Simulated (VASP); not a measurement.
# Si (I4_1/amd) in VASP: notebook

Si is run at these levels: PBE; tasks: relaxation of shape and atoms at fixed volume.

Program: VASP 6.6.1. These are calculated values, not measurements. Logs are shortened: lines on timing, memory, paths and dates and some standing lists are left out, and cuts for length are marked.

## (1) The cell of the first run

The structure is tetragonal, space group I4_1/amd (No. 141). The conventional cell has a = 4.620 Å, b = 4.620 Å, c = 2.530 Å, α = 90.00°, β = 90.00°, γ = 90.00°. Si (site symmetry -4m2) has 10 Si at 2.40 to 2.99 Å within 3.2 Å.

## (2) Relaxation of shape and atoms at fixed volume, PBE (13.50 Å³/atom)

The input, INCAR:

```
ALGO = Normal
EDIFF = 1E-7
EDIFFG = -0.01
ENCUT = 600
GGA = PE
IBRION = 2
ISIF = 4
ISMEAR = 0
LASPH = T
LCHARG = F
LREAL = F
LWAVE = F
NELM = 80
NSW = 60
PREC = Accurate
SIGMA = 0.05
```

The input, KPOINTS:

```
k-points
0
Gamma
  20 20 20
```

The input, POSCAR:

```
Si
1.0
   -2.3102045031      2.3102045031      1.2649292974
    2.3102045031     -2.3102045031      1.2649292974
    2.3102045031      2.3102045031     -1.2649292974
Si
2
Direct
    0.2500000000      0.7500000000      0.5000000000
    0.5000000000      0.5000000000      0.0000000000
```

Potentials or basis: VASP PAW PBE potentials, release 64 (Si).

Command:

```bash
$ cat potpaw_PBE.64/Si/POTCAR > POTCAR
$ mpirun -np 1 vasp_std > vasp.out
```

OUTCAR:

```text
EDIFF = 1E-7
   EDIFFG = -0.01
   ENCUT = 600
   GGA = PE
   IBRION = 2
   ISIF = 4
   ISMEAR = 0
   LASPH = T
   LREAL = F
   NELM = 80
   NSW = 60
   PREC = Accurate

 ion  position               nearest neighbor table
   1  0.250  0.750  0.500-   2 2.40   2 2.40   2 2.40   2 2.40   2 2.99   2 2.99   2 2.99   2 2.99

   2  0.500  0.500  0.000-   1 2.40   1 2.40   1 2.40   1 2.40   1 2.99   1 2.99   1 2.99   1 2.99

  LATTYP: Found a body centered tetragonal cell.
 ALAT       =     4.6204090062
 C/A-ratio  =     0.5475399670

  Lattice vectors:

 A1 = (  -2.3102045031,   2.3102045031,   1.2649292974)
 A2 = (   2.3102045031,  -2.3102045031,   1.2649292974)
 A3 = (   2.3102045031,   2.3102045031,  -1.2649292974)

Analysis of symmetry for initial positions (statically):
=====================================================================
 Subroutine PRICEL returns:
 Original cell was already a primitive cell.

 Routine SETGRP: Setting up the symmetry group for a
 body centered tetragonal supercell.

 Subroutine GETGRP returns: Found 16 space group operations
 (whereof  8 operations were pure point group operations)
 out of a pool of 16 trial point group operations.

The static configuration has the point symmetry D_2d.
 The point group associated with its full space group is D_4h.

Analysis of symmetry for dynamics (positions and initial velocities):
=====================================================================
 Subroutine PRICEL returns:
 Original cell was already a primitive cell.

 Routine SETGRP: Setting up the symmetry group for a
 body centered tetragonal supercell.

 Subroutine GETGRP returns: Found 16 space group operations
 (whereof  8 operations were pure point group operations)
 out of a pool of 16 trial point group operations.

The dynamic configuration has the point symmetry D_2d.
 The point group associated with its full space group is D_4h.

 Subroutine INISYM returns: Found 16 space group operations
 (whereof  8 operations are pure point group operations),
 and found     1 'primitive' translations

----------------------------------------------------------------------------------------

                                     Primitive cell

  volume of cell :      27.0039

  direct lattice vectors                    reciprocal lattice vectors
    -2.310204503  2.310204503  1.264929297     0.000000000  0.216431056  0.395279010
     2.310204503 -2.310204503  1.264929297     0.216431056  0.000000000  0.395279010
     2.310204503  2.310204503 -1.264929297     0.216431056  0.216431056  0.000000000

  length of vectors
     3.503446278  3.503446278  3.503446278     0.450652746  0.450652746  0.306079735

  position of ions in fractional coordinates (direct lattice)
     0.250000000  0.750000000  0.500000000
     0.500000000  0.500000000  0.000000000

  ion indices of the primitive-cell ions
   primitive index   ion index
                 1           1
                 2           2

----------------------------------------------------------------------------------------

 KPOINTS: k-points

Automatic generation of k-mesh.
 Grid dimensions read from file:
 generate k-points for:   20   20   20

 Generating k-lattice:

  Cartesian coordinates                     Fractional coordinates (reciprocal lattice)
     0.000000000  0.010821553  0.019763950     0.050000000  0.000000000 -0.000000000
     0.010821553  0.000000000  0.019763950     0.000000000  0.050000000 -0.000000000
     0.010821553  0.010821553  0.000000000     0.000000000  0.000000000  0.050000000

  Length of vectors
     0.022532637  0.022532637  0.015303987

  Shift w.r.t. Gamma in fractional coordinates (k-lattice)
     0.000000000  0.000000000  0.000000000

 Subroutine IBZKPT returns following result:
 ===========================================

 Found    641 irreducible k-points:

 Following reciprocal coordinates:
            Coordinates               Weight
  0.000000  0.000000  0.000000      1.000000
  0.050000  0.000000 -0.000000      8.000000
  0.100000 -0.000000  0.000000      8.000000
  0.150000  0.000000 -0.000000      8.000000
  0.200000 -0.000000  0.000000      8.000000
  0.250000  0.000000  0.000000      8.000000
[... 16 lines left out ...]
 -0.400000  0.050000  0.000000     16.000000
 -0.350000  0.050000  0.000000     16.000000
 [... further k-points ...]
   k-points           NKPTS =    641   k-points in BZ     NKDIM =    641   number of bands    NBANDS=      8
   number of dos      NEDOS =    301   number of ions     NIONS =      2
   total plane-waves  NPLWV =  21952
   dimension x,y,z NGX =    28 NGY =   28 NGZ =   28
   dimension x,y,z NGXF=    56 NGYF=   56 NGZF=   56
   ions per type =               2
   NGX,Y,Z   is equivalent  to a cutoff of  13.29, 13.29, 13.29 a.u.
   NGXF,Y,Z  is equivalent  to a cutoff of  26.57, 26.57, 26.57 a.u.
 SYSTEM =  unknown system
   PREC   = accura    normal or accurate (medium, high low for compatibility)
   ISTART =      0    job   : 0-new  1-cont  2-samecut
   ICHARG =      2    charge: 1-file 2-atom 10-const
   ISPIN  =      1    spin polarized calculation?
   LNONCOLLINEAR =      F non collinear calculations
   LSORBIT =      F    spin-orbit coupling
   LASPH  =      T    aspherical Exc in radial PAW
   ENCUT  =  600.0 eV  44.10 Ry    6.64 a.u.   7.00  7.00  7.00*2*pi/ulx,y,z
   NELM   =     80;   NELMIN=  2; NELMDL= -5     # of ELM steps
   EDIFF  = 0.1E-06   stopping-criterion for ELM
   LREAL  =      F    real-space projection
   EDIFFG = -.1E-01   stopping-criterion for IOM
   NSW    =     60    number of steps for IOM
   IBRION =      2    ionic relax: 0-MD 1-quasi-New 2-CG
   NFREE  =      1    steps in history (QN), initial steepest desc. (CG)
   ISIF   =      4    stress and relaxation
   ISYM   =      2    0-nonsym 1-usesym 2-fastsym
   POTIM  = 0.5000    time-step for ionic-motion
   TEBEG  =    0.0;   TEEND  =   0.0 temperature during run
   PSTRESS=    0.0 pullay stress
   NELECT =       8.0000    total number of electrons
   NUPDOWN=      -1.0000    fix difference up-down
   EMIN   =  10.00;   EMAX   =-10.00  energy-range for DOS
   EFERMI =   0.00;   METHOD = LEGACY
   ISMEAR =     0;   SIGMA  =   0.05  broadening in eV -4-tet -1-fermi 0-gaus
   EFERMI_NEDOS =   21; number of points for ismear=-14 and -15
   IALGO  =     38    algorithm
   IMIX   =      4    mixing-type and parameters
     AMIX     =   0.40;   BMIX     =  1.00
     AMIX_MAG =   1.60;   BMIX_MAG =  1.00
  volume/ion in A,a.u.               =      13.50        91.12
  Fermi-wavevector in a.u.,A,eV,Ry     =   1.091346  2.062345 16.205030  1.191036
  Thomas-Fermi vector in A             =   2.227589
   LORBIT       =      0    0 simple, 1 ext, 2 COOP (PROOUT), +10 PAW based schemes
   GGA     = PE    functional components
   LHFCALC =     F    Hartree Fock is set to
   AEXX    =    0.0000 exact exchange contribution
   IVDW    =     0    specifies the selected vdW correction
   LEPSILON=     F    determine dielectric tensor
   LRPA    =     F    only Hartree local field effects (RPA)
 conjugate gradient relaxation of ions
 non-spin polarized calculation
 Gauss-broadening in eV      SIGMA  =   0.05
  energy-cutoff  :      600.00
  volume of cell :       27.00
 maximum number of plane-waves:       929
   NGX = 13   NGY = 13   NGZ = 13

--------------------------------------- Ionic step        1  -------------------------------------------

 number of electron       8.0000000 magnetization

 Free energy of the ion-electron system (eV)
  ---------------------------------------------------
  ext. energy  EPLUGINS =         0.00000000
  ---------------------------------------------------
  free energy    TOTEN  =       -10.08060139 eV

  energy without entropy =      -10.07983833  energy(sigma->0) =      -10.08021986

------------------------ aborting loop because EDIFF is reached ----------------------------------------

  FORCE on cell =-STRESS in cart. coord.  units (eV):
  Direction    XX          YY          ZZ          XY          YZ          ZX
  --------------------------------------------------------------------------------------
  -------------------------------------------------------------------------------------
  Total        3.1461097      3.1461097      2.9820020      0.0000000      0.0000000      0.0000000
  in kB      186.6626189    186.6626189    176.9259023      0.0000000      0.0000000      0.0000000
  external PRESSURE =     183.4170467 kB  Pullay stress =       0.0000000 kB

 VOLUME and BASIS-vectors are now :
 -----------------------------------------------------------------------------
  energy-cutoff  :      600.00
  volume of cell :       27.00
      direct lattice vectors                 reciprocal lattice vectors
    -2.310204503  2.310204503  1.264929297     0.000000000  0.216431056  0.395279010
     2.310204503 -2.310204503  1.264929297     0.216431056  0.000000000  0.395279010
     2.310204503  2.310204503 -1.264929297     0.216431056  0.216431056  0.000000000

 POSITION                                       TOTAL-FORCE (eV/Angst)
 -----------------------------------------------------------------------------------
      2.31020     -0.00000      0.63246        -0.000000     -0.000000     -0.000000
      0.00000      0.00000      1.26493         0.000000      0.000000      0.000000
 -----------------------------------------------------------------------------------
    total drift:                                0.000000      0.000000      0.000000

  FREE ENERGIE OF THE ION-ELECTRON SYSTEM (eV)
  ---------------------------------------------------
  free  energy   TOTEN  =       -10.0806013879 eV

  energy  without entropy=      -10.0798383308  energy(sigma->0) =      -10.08021986

--------------------------------------- Ionic step        2  -------------------------------------------

 number of electron       8.0000000 magnetization

 Free energy of the ion-electron system (eV)
  ---------------------------------------------------
  ext. energy  EPLUGINS =         0.00000000
  ---------------------------------------------------
  free energy    TOTEN  =       -10.08081748 eV

  energy without entropy =      -10.08005097  energy(sigma->0) =      -10.08043423

 E-fermi :  10.7520     XC(G=0): -11.4009

 val. band max:       10.7480785017   @ k =   0.4500   0.1000   0.0500
 cond. band min:      10.7567465100   @ k =   0.4000   0.3000   0.0000
 fundamental gap:      0.0086680084
 Fermi energy:        10.7519762703

 k-point     1 :       0.0000    0.0000    0.0000
  band No.  band energies     occupation
      1      -4.0855      2.00000
      2       7.9310      2.00000
      3       7.9310      2.00000
      4       8.9590      2.00000
      5      11.7584      0.00000
      6      18.7060      0.00000
      7      20.5967      0.00000
      8      20.5967      0.00000

 k-point     2 :       0.0500    0.0000   -0.0000
  band No.  band energies     occupation
      1      -4.0117      2.00000
      2       7.7012      2.00000
      3       7.8881      2.00000
      4       9.3116      2.00000
      5      11.9375      0.00000
      6      18.3374      0.00000
      7      19.7791      0.00000
      8      20.5283      0.00000

 k-point     3 :       0.1000   -0.0000    0.0000
  band No.  band energies     occupation
      1      -3.7908      2.00000
      2       7.3549      2.00000
      3       7.7913      2.00000
      4      10.0180      2.00000
      5      12.4407      0.00000
      6      17.4575      0.00000
      7      18.1188      0.00000
      8      20.0725      0.00000
[... 210 lines left out ...]
 k-point    23 :      -0.4000    0.0500    0.0000
  band No.  band energies     occupation
      1      -0.2471      2.00000
      2       6.5874      2.00000
      3       7.5765      2.00000
      4       8.1195      2.00000
      5      11.6512      0.00000
      6      13.7449      0.00000
      7      15.5404      0.00000
      8      16.9895      0.00000

 k-point    24 :      -0.3500    0.0500    0.0000
  band No.  band energies     occupation
      1      -1.2192      2.00000
      2       6.3387      2.00000
      3       7.8135      2.00000
      4       9.3236      2.00000
      5      12.6288      0.00000
      6      14.7103      0.00000
      7      15.4369      0.00000
      8      16.4555      0.00000

 [... further k-points ...]
[... 5 lines left out ...]
  --------------------------------------------------------------------------------------
  -------------------------------------------------------------------------------------
  Total        3.0832741      3.0832741      3.0799679      0.0000000      0.0000000      0.0000000
  in kB      182.9344998    182.9344998    182.7383419      0.0000000      0.0000000      0.0000000
  external PRESSURE =     182.8691139 kB  Pullay stress =       0.0000000 kB

 VOLUME and BASIS-vectors are now :
 -----------------------------------------------------------------------------
  energy-cutoff  :      600.00
  volume of cell :       27.00
      direct lattice vectors                 reciprocal lattice vectors
    -2.313256846  2.313256846  1.261593351     0.000000000  0.216145475  0.396324220
     2.313256846 -2.313256846  1.261593351     0.216145475  0.000000000  0.396324220
     2.313256846  2.313256846 -1.261593351     0.216145475  0.216145475  0.000000000

 POSITION                                       TOTAL-FORCE (eV/Angst)
 -----------------------------------------------------------------------------------
      2.31326     -0.00000      0.63080         0.000000     -0.000000     -0.000000
      0.00000      0.00000      1.26159        -0.000000      0.000000      0.000000
 -----------------------------------------------------------------------------------
    total drift:                                0.000000      0.000000      0.000000

  FREE ENERGIE OF THE ION-ELECTRON SYSTEM (eV)
  ---------------------------------------------------
  free  energy   TOTEN  =       -10.0808174785 eV

  energy  without entropy=      -10.0800509730  energy(sigma->0) =      -10.08043423

 reached required accuracy - stopping structural energy minimisation
```

It took 4.6 min on 1 thread of Intel Xeon 8259CL, shared host; peak memory 0.27 GiB.

What came out:

| Quantity | Value |
| --- | --- |
| Free energy | -10.0808 eV |
| Energy gained by relaxing | 0.1 meV/atom |
| Ionic steps | 2 |
| Pressure after relaxing | 18.3 GPa |
| Band gap on the k mesh | zero (bands 4 and 5 overlap by 7.18 eV) |

The path:
```tsv
step	energy change (eV)	largest force (eV/Å)	pressure (GPa)	volume (Å³)
1	0.0000	0.0000	18.34	27.00
2	-0.0002	0.0000	18.29	27.00
```

Final structure:
```cif
data_structure
_symmetry_space_group_name_H-M 'P 1'
_symmetry_Int_Tables_number 1
_cell_length_a 3.5063
_cell_length_b 3.5063
_cell_length_c 3.5063
_cell_angle_alpha 97.439
_cell_angle_beta 97.439
_cell_angle_gamma 137.823
_cell_volume 27.00
loop_
_atom_site_label
_atom_site_type_symbol
_atom_site_fract_x
_atom_site_fract_y
_atom_site_fract_z
_atom_site_occupancy
Si1 Si 0.25000 0.75000 0.50000 1
Si2 Si 0.50000 0.50000 0.00000 1
```

(Part 1 of 2 ends here.)
